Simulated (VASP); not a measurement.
# InAg3 (Pm-3m) in VASP: notebook

InAg3 is run at these levels: PBEsol; tasks: vibrations by perturbation theory.

Program: VASP 6.6.1. These are calculated values, not measurements. Logs are shortened: lines on timing, memory, paths and dates and some standing lists are left out, and cuts for length are marked.

## (1) The cell of the first run

Symmetry: Pm-3m, No. 221, cubic system. Conventional cell: a = 4.112 Å, b = 4.112 Å, c = 4.112 Å, α = 90.00°, β = 90.00°, γ = 90.00°. In (site symmetry m-3m) has 12 Ag at 2.91 Å within 3.8 Å. Ag (site symmetry 4/mmm) has 4 In at 2.91 Å and 8 Ag at 2.91 Å within 3.8 Å.

## (2) Vibrations by perturbation theory, PBEsol (17.39 Å³/atom)

Input file INCAR:

```
  PREC = Accurate
  ENCUT = 520
  EDIFF = 1E-8
  ISMEAR = -1
  SIGMA = 0.15
  LREAL = False
  LASPH = True
  NELM = 80
  ALGO = Normal
  ISIF = 2
  LWAVE = False
  LCHARG = False
  GGA = PS
  IBRION = 8
  NSW = 1
```

Input file KPOINTS:

```
Automatic mesh
0
Gamma
  10 10 10
```

Input file POSCAR:

```
InAg3
1.0
    4.1123410517      0.0000000000      0.0000000000
    0.0000000000      4.1123410517      0.0000000000
    0.0000000000      0.0000000000      4.1123410517
In Ag
1 3
Direct
    0.0000000000      0.0000000000      0.0000000000
    0.0000000000      0.5000000000      0.5000000000
    0.5000000000      0.0000000000      0.5000000000
    0.5000000000      0.5000000000      0.0000000000
```

Potentials or basis: VASP PAW PBE potentials, release 64 (In_d, Ag).

The run is started by

```
$ cat potpaw_PBE.64/In_d/POTCAR potpaw_PBE.64/Ag/POTCAR > POTCAR
$ mpirun -np 1 vasp_std > vasp.out
```

OUTCAR:

```text
PREC = Accurate
   ENCUT = 520
   EDIFF = 1E-8
   ISMEAR = -1
   LREAL = False
   LASPH = True
   NELM = 80
   ISIF = 2
   GGA = PS
   IBRION = 8
   NSW = 1

 ion  position               nearest neighbor table
   1  0.000  0.000  0.000-   2 2.91   3 2.91   4 2.91   2 2.91   3 2.91   2 2.91   4 2.91   2 2.91
                             3 2.91   4 2.91   3 2.91   4 2.91
   2  0.000  0.500  0.500-   1 2.91   3 2.91   4 2.91   1 2.91   4 2.91   1 2.91   3 2.91   1 2.91
                             3 2.91   4 2.91   4 2.91   3 2.91
   3  0.500  0.000  0.500-   1 2.91   2 2.91   4 2.91   1 2.91   4 2.91   2 2.91   4 2.91   4 2.91
                             1 2.91   2 2.91   1 2.91   2 2.91
   4  0.500  0.500  0.000-   1 2.91   2 2.91   3 2.91   2 2.91   3 2.91   1 2.91   3 2.91   3 2.91
                             1 2.91   2 2.91   2 2.91   1 2.91

  LATTYP: Found a simple cubic cell.
 ALAT       =     4.1123410517

  Lattice vectors:

 A1 = (   4.1123410517,   0.0000000000,   0.0000000000)
 A2 = (   0.0000000000,   4.1123410517,   0.0000000000)
 A3 = (   0.0000000000,   0.0000000000,   4.1123410517)

Analysis of symmetry for initial positions (statically):
=====================================================================
 Subroutine PRICEL returns:
 Original cell was already a primitive cell.

 Routine SETGRP: Setting up the symmetry group for a
 simple cubic supercell.

 Subroutine GETGRP returns: Found 48 space group operations
 (whereof 48 operations were pure point group operations)
 out of a pool of 48 trial point group operations.

The static configuration has the point symmetry O_h .

Analysis of symmetry for dynamics (positions and initial velocities):
=====================================================================
 Subroutine PRICEL returns:
 Original cell was already a primitive cell.

[... 928 lines left out ...]
------------------------ aborting loop because EDIFF is reached ----------------------------------------

[... ionic steps 5 to 6 ...]

--------------------------------------- Ionic step        7  -------------------------------------------

------------------------ aborting loop because EDIFF is reached ----------------------------------------

--------------------------------------- Ionic step        8  -------------------------------------------

 Free energy of the ion-electron system (eV)
  ---------------------------------------------------
  ---------------------------------------------------
  free energy    TOTEN  =        -0.30045189 eV

  energy without entropy =       -0.30045190

------------------------ aborting loop because EDIFF is reached ----------------------------------------

 INTERNAL STRAIN TENSOR  FOR ION    2  DIRECTION 2   (eV/Angst):
 -----------------------------------------------------------------------------
    -0.00829  0.00000  0.00000
     0.00000  0.00750  0.00000
     0.00000  0.00000  0.02532

 INTERNAL STRAIN TENSOR FOR ION    4 for displacements in x,y,z  (eV/Angst):
          X           Y           Z          XY          YZ          ZX
  --------------------------------------------------------------------------------
  x     0.00000     0.00000     0.00000     0.00000     0.00000     0.00000
  y     0.00000     0.00000     0.00000     0.00000     0.00000     0.00000
  z     0.00000     0.00000     0.00000     0.00000     0.00000     0.00000

 SECOND DERIVATIVES (NOT SYMMETRIZED)
 ------------------------------------
               1X          1Y          1Z          2X          2Y          2Z          3X          3Y          3Z          4X          4Y          4Z
  1X    -5.469774    0.000000   -0.000000   -0.383692   -0.000000    0.000000    2.926733   -0.000000    0.000000    2.926733   -0.000000    0.000000
  1Y     0.000000   -5.469774   -0.000000   -0.000000    2.926733    0.000000   -0.000000   -0.383692    0.000000   -0.000000    2.926733    0.000000
  1Z     0.000000   -0.000000   -5.469774    0.000000    0.000000    2.926733   -0.000000    0.000000    2.926733    0.000000   -0.000000   -0.383692
  2X    -0.365574    0.000000    0.000000   -4.819039   -0.000000   -0.000000    2.592307   -0.000000   -0.000000    2.592307    0.000000    0.000000
  2Y     0.000000    2.945293    0.000000    0.000000   -4.870930    0.000000    0.000000    2.592904    0.000000    0.000000   -0.667266    0.000000
  2Z     0.000000    0.000000    2.945293    0.000000    0.000000   -4.870930    0.000000    0.000000   -0.667266    0.000000    0.000000    2.592904
  3X     2.945293    0.000000    0.000000    2.592904    0.000000    0.000000   -4.870930    0.000000    0.000000   -0.667266    0.000000    0.000000
  3Y     0.000000   -0.365574    0.000000    0.000000    2.592307    0.000000   -0.000000   -4.819039   -0.000000   -0.000000    2.592307   -0.000000
  3Z     0.000000    0.000000    2.945293    0.000000    0.000000   -0.667266    0.000000    0.000000   -4.870930    0.000000    0.000000    2.592904
  4X     2.945293    0.000000    0.000000    2.592904    0.000000    0.000000   -0.667266    0.000000    0.000000   -4.870930    0.000000    0.000000
  4Y     0.000000    2.945293    0.000000    0.000000   -0.667266    0.000000    0.000000    2.592904    0.000000    0.000000   -4.870930    0.000000
  4Z    -0.000000   -0.000000   -0.365574   -0.000000    0.000000    2.592307    0.000000    0.000000    2.592307   -0.000000    0.000000   -4.819039

 Eigenvectors and eigenvalues of the dynamical matrix
 ----------------------------------------------------

   1 f  =    4.967945 THz    31.214522 2PiTHz  165.712824 cm-1    20.545762 meV
             X         Y         Z           dx          dy          dz
      0.000000  0.000000  0.000000     0.000000    0.000000    0.527717
      0.000000  2.056171  2.056171     0.000000   -0.000000   -0.504077
      2.056171  0.000000  2.056171    -0.000000    0.000000   -0.504077
      2.056171  2.056171  0.000000    -0.000000   -0.000000    0.461873
[... 71 lines left out ...]
  12 f/i=    0.009490 THz     0.059626 2PiTHz    0.316545 cm-1     0.039247 meV
             X         Y         Z           dx          dy          dz
      0.000000  0.000000  0.000000     0.382124    0.343460   -0.014010
      0.000000  2.056171  2.056171     0.367664    0.331181   -0.013509
      2.056171  0.000000  2.056171     0.368463    0.330463   -0.013509
      2.056171  2.056171  0.000000     0.368463    0.331181   -0.013480

--------------------------------------------------------------------------------------------------------

 ELASTIC MODULI CONTR FROM IONIC RELAXATION (kBar)
 Direction    XX          YY          ZZ          XY          YZ          ZX
 --------------------------------------------------------------------------------
 XX           0.0000      0.0000      0.0000      0.0000      0.0000      0.0000
 YY           0.0000      0.0000      0.0000      0.0000      0.0000      0.0000
 ZZ           0.0000      0.0000      0.0000      0.0000      0.0000      0.0000
 XY           0.0000      0.0000      0.0000      0.0000      0.0000      0.0000
 YZ           0.0000      0.0000      0.0000      0.0000      0.0000      0.0000
 ZX           0.0000      0.0000      0.0000      0.0000      0.0000      0.0000
 --------------------------------------------------------------------------------
```

stdout:

```text
POSCAR found type information on POSCAR InAg
 POSCAR found :  2 types and       4 ions
 scaLAPACK will be used
 -----------------------------------------------------------------------------
|                                                                             |
|                                                                             |
|     You enforced a specific xc type in the INCAR file but a different       |
|     I HOPE YOU KNOW WHAT YOU ARE DOING!                                     |
|                                                                             |
 -----------------------------------------------------------------------------

 LDA part: xc-table for (Slater+PW92), standard interpolation
 POSCAR, INCAR and KPOINTS ok, starting setup
 FFT: planning ... GRIDC
 FFT: planning ... GRID_SOFT
 FFT: planning ... GRID
 WAVECAR not read
 entering main loop
 Linear response reoptimize wavefunctions to high precision
 Linear response DOF=           3
 Linear response progress:
 first order change of Fermi-energy  -0.86241E-04
 force on displaced ion       1 direction 1 :  -5.470  -0.000  -0.000
 Linear response progress:
 first order change of Fermi-energy   0.46920E-04
 force on displaced ion       2 direction 1 :  -4.819   0.000  -0.000
 Linear response progress:
 first order change of Fermi-energy   0.11527E-03
 force on displaced ion       2 direction 2 :   0.000  -4.871   0.000
 Linear response finished
```

Run time: 17 min. Hardware: 1 thread of Intel Xeon 8259CL, shared host; peak memory 0.86 GiB.

Results:

```
Highest phonon frequency at Γ : 166 cm⁻¹
```

Phonon frequencies in cm⁻¹ (negative: imaginary):
```
              q point                                frequencies
(0.000, 0.000, 0.000)  0 0 0 103 103 103 108 108 108 166 166 166
```

Caveat: the cell stands under pressure or tension, which shifts response properties; the PAW data sets were made with another functional, which shifts forces and pressure a little; spin-orbit coupling is left out, which moves the levels of the heavy elements.

## (3) Vibrations by perturbation theory, PBEsol

This run uses another cell than the first one, of 16.87 Å³/atom.

Input file INCAR:

```
SYSTEM = InAg3
  PREC = Accurate
  ENCUT = 520
  EDIFF = 1E-8
  ISMEAR = -1
  SIGMA = 0.15
  LREAL = .False.
  LASPH = .True.
  NELM = 60
  ALGO = Normal
  ISIF = 2
  LWAVE = .False.
  LCHARG = .False.
  GGA = PS
  NBANDS = 31
  IBRION = 8
  NSW = 1
```

Input file KPOINTS:

```
regular mesh
0
Gamma
  10 10 10
  0 0 0
```

Input file POSCAR:

```
InAg3
1.0
    4.0715465751      0.0000000000      0.0000000000
    0.0000000000      4.0715465751      0.0000000000
    0.0000000000      0.0000000000      4.0715465751
In Ag
1 3
Direct
    0.0000000000      0.0000000000      0.0000000000
    0.0000000000      0.5000000000      0.5000000000
    0.5000000000      0.0000000000      0.5000000000
    0.5000000000      0.5000000000      0.0000000000
```

Potentials or basis: VASP PAW PBE potentials, release 64 (In_d, Ag).

The run is started by

```
$ cat potpaw_PBE.64/In_d/POTCAR potpaw_PBE.64/Ag/POTCAR > POTCAR
$ mpirun -np 1 vasp_std > vasp.out
```

OUTCAR:

```text
SYSTEM = InAg3
   PREC = Accurate
   ENCUT = 520
   EDIFF = 1E-8
   ISMEAR = -1
   LREAL = .False.
   LASPH = .True.
   NELM = 60
   ISIF = 2
   GGA = PS
   IBRION = 8
   NSW = 1

 ion  position               nearest neighbor table
   1  0.000  0.000  0.000-   2 2.88   3 2.88   4 2.88   2 2.88   3 2.88   2 2.88   4 2.88   2 2.88
                             3 2.88   4 2.88   3 2.88   4 2.88
   2  0.000  0.500  0.500-   1 2.88   3 2.88   4 2.88   1 2.88   4 2.88   1 2.88   3 2.88   1 2.88
                             3 2.88   4 2.88   4 2.88   3 2.88
   3  0.500  0.000  0.500-   1 2.88   2 2.88   4 2.88   1 2.88   4 2.88   2 2.88   4 2.88   4 2.88
                             1 2.88   2 2.88   1 2.88   2 2.88
   4  0.500  0.500  0.000-   1 2.88   2 2.88   3 2.88   2 2.88   3 2.88   1 2.88   3 2.88   3 2.88
                             1 2.88   2 2.88   2 2.88   1 2.88

  LATTYP: Found a simple cubic cell.
 ALAT       =     4.0715465751

  Lattice vectors:

 A1 = (   4.0715465751,   0.0000000000,   0.0000000000)
 A2 = (   0.0000000000,   4.0715465751,   0.0000000000)
 A3 = (   0.0000000000,   0.0000000000,   4.0715465751)

Analysis of symmetry for initial positions (statically):
=====================================================================
 Subroutine PRICEL returns:
 Original cell was already a primitive cell.

 Routine SETGRP: Setting up the symmetry group for a
 simple cubic supercell.

 Subroutine GETGRP returns: Found 48 space group operations
 (whereof 48 operations were pure point group operations)
 out of a pool of 48 trial point group operations.
[... 1049 lines left out ...]

 INTERNAL STRAIN TENSOR  FOR ION    2  DIRECTION 2   (eV/Angst):
 -----------------------------------------------------------------------------
    -0.01068  0.00000  0.00000
     0.00000  0.00690  0.00000
     0.00000  0.00000  0.02803

 INTERNAL STRAIN TENSOR FOR ION    4 for displacements in x,y,z  (eV/Angst):
          X           Y           Z          XY          YZ          ZX
  --------------------------------------------------------------------------------
  x     0.00000     0.00000     0.00000     0.00000     0.00000     0.00000
  y     0.00000     0.00000     0.00000     0.00000     0.00000     0.00000
  z     0.00000     0.00000     0.00000     0.00000     0.00000     0.00000

 SECOND DERIVATIVES (NOT SYMMETRIZED)
 ------------------------------------
               1X          1Y          1Z          2X          2Y          2Z          3X          3Y          3Z          4X          4Y          4Z
  1X    -6.322309    0.000000    0.000000   -0.458103    0.000000    0.000000    3.390206    0.000000    0.000000    3.390206   -0.000000   -0.000000
  1Y    -0.000000   -6.322309    0.000000    0.000000    3.390206    0.000000    0.000000   -0.458103    0.000000   -0.000000    3.390206   -0.000000
  1Z     0.000000   -0.000000   -6.322309    0.000000    0.000000    3.390206   -0.000000    0.000000    3.390206    0.000000    0.000000   -0.458103
  2X    -0.445295   -0.000000   -0.000000   -5.669563   -0.000000    0.000000    3.057429   -0.000000    0.000000    3.057429    0.000000   -0.000000
  2Y     0.000000    3.401709    0.000000    0.000000   -5.697337    0.000000    0.000000    3.059353    0.000000    0.000000   -0.763725    0.000000
  2Z     0.000000    0.000000    3.401709    0.000000    0.000000   -5.697337    0.000000    0.000000   -0.763725    0.000000    0.000000    3.059353
  3X     3.401709    0.000000    0.000000    3.059353    0.000000    0.000000   -5.697337    0.000000    0.000000   -0.763725    0.000000    0.000000
  3Y    -0.000000   -0.445295   -0.000000    0.000000    3.057429    0.000000   -0.000000   -5.669563    0.000000    0.000000    3.057429    0.000000
  3Z     0.000000    0.000000    3.401709    0.000000    0.000000   -0.763725    0.000000    0.000000   -5.697337    0.000000    0.000000    3.059353
  4X     3.401709    0.000000    0.000000    3.059353    0.000000    0.000000   -0.763725    0.000000    0.000000   -5.697337    0.000000    0.000000
  4Y     0.000000    3.401709    0.000000    0.000000   -0.763725    0.000000    0.000000    3.059353    0.000000    0.000000   -5.697337    0.000000
  4Z    -0.000000    0.000000   -0.445295    0.000000   -0.000000    3.057429    0.000000   -0.000000    3.057429    0.000000   -0.000000   -5.669563

 Eigenvectors and eigenvalues of the dynamical matrix
 ----------------------------------------------------

   1 f  =    5.366718 THz    33.720085 2PiTHz  179.014449 cm-1    22.194953 meV
             X         Y         Z           dx          dy          dz
      0.000000  0.000000  0.000000    -0.412865    0.316747    0.000000
      0.000000  2.035773  2.035773    -0.373034   -0.306819   -0.000000
      2.035773  0.000000  2.035773     0.399925    0.286189    0.000000
      2.035773  2.035773  0.000000     0.399925   -0.306819    0.000000
[... 71 lines left out ...]
  12 f/i=    0.005614 THz     0.035276 2PiTHz    0.187275 cm-1     0.023219 meV
             X         Y         Z           dx          dy          dz
      0.000000  0.000000  0.000000     0.462256   -0.135574    0.176313
      0.000000  2.035773  2.035773     0.446289   -0.131025    0.170397
      2.035773  0.000000  2.035773     0.446747   -0.130891    0.170397
      2.035773  2.035773  0.000000     0.446747   -0.131025    0.170223

--------------------------------------------------------------------------------------------------------

 ELASTIC MODULI CONTR FROM IONIC RELAXATION (kBar)
 Direction    XX          YY          ZZ          XY          YZ          ZX
 --------------------------------------------------------------------------------
 XX           0.0000      0.0000      0.0000      0.0000      0.0000      0.0000
 YY           0.0000      0.0000      0.0000      0.0000      0.0000      0.0000
 ZZ           0.0000      0.0000      0.0000      0.0000      0.0000      0.0000
 XY           0.0000      0.0000      0.0000      0.0000      0.0000      0.0000
 YZ           0.0000      0.0000      0.0000      0.0000      0.0000      0.0000
 ZX           0.0000      0.0000      0.0000      0.0000      0.0000      0.0000
 --------------------------------------------------------------------------------
```

stdout:

```text
POSCAR found type information on POSCAR InAg
 POSCAR found :  2 types and       4 ions
 scaLAPACK will be used
 -----------------------------------------------------------------------------
|                                                                             |
|                                                                             |
|     You enforced a specific xc type in the INCAR file but a different       |
|     I HOPE YOU KNOW WHAT YOU ARE DOING!                                     |
|                                                                             |
 -----------------------------------------------------------------------------

 LDA part: xc-table for (Slater+PW92), standard interpolation
 POSCAR, INCAR and KPOINTS ok, starting setup
 FFT: planning ... GRIDC
 FFT: planning ... GRID_SOFT
 FFT: planning ... GRID
 WAVECAR not read
 entering main loop
 Linear response reoptimize wavefunctions to high precision
 Linear response DOF=           3
 Linear response progress:
 first order change of Fermi-energy  -0.76903E-04
 force on displaced ion       1 direction 1 :  -6.322  -0.000  -0.000
 Linear response progress:
 first order change of Fermi-energy   0.53239E-04
 force on displaced ion       2 direction 1 :  -5.670   0.000  -0.000
 Linear response progress:
 first order change of Fermi-energy   0.11051E-03
 force on displaced ion       2 direction 2 :   0.000  -5.697   0.000
 Linear response finished
```

Wall time 9.9 min (1 thread of Intel Xeon 6975P-C (Granite Rapids), shared host); peak memory 0.9 GiB.

What came out:

| Item | Value |
| --- | --- |
| Highest phonon frequency at Γ | 179 cm⁻¹ |

Phonon frequencies in cm⁻¹ (negative: imaginary):
```tsv
q point	frequencies
(0.000, 0.000, 0.000)	0 0 0 112 112 112 116 116 116 179 179 179
```

Caveat: the cell stands under pressure or tension, which shifts response properties; the PAW data sets were made with another functional, which shifts forces and pressure a little; spin-orbit coupling is left out, which moves the levels of the heavy elements.
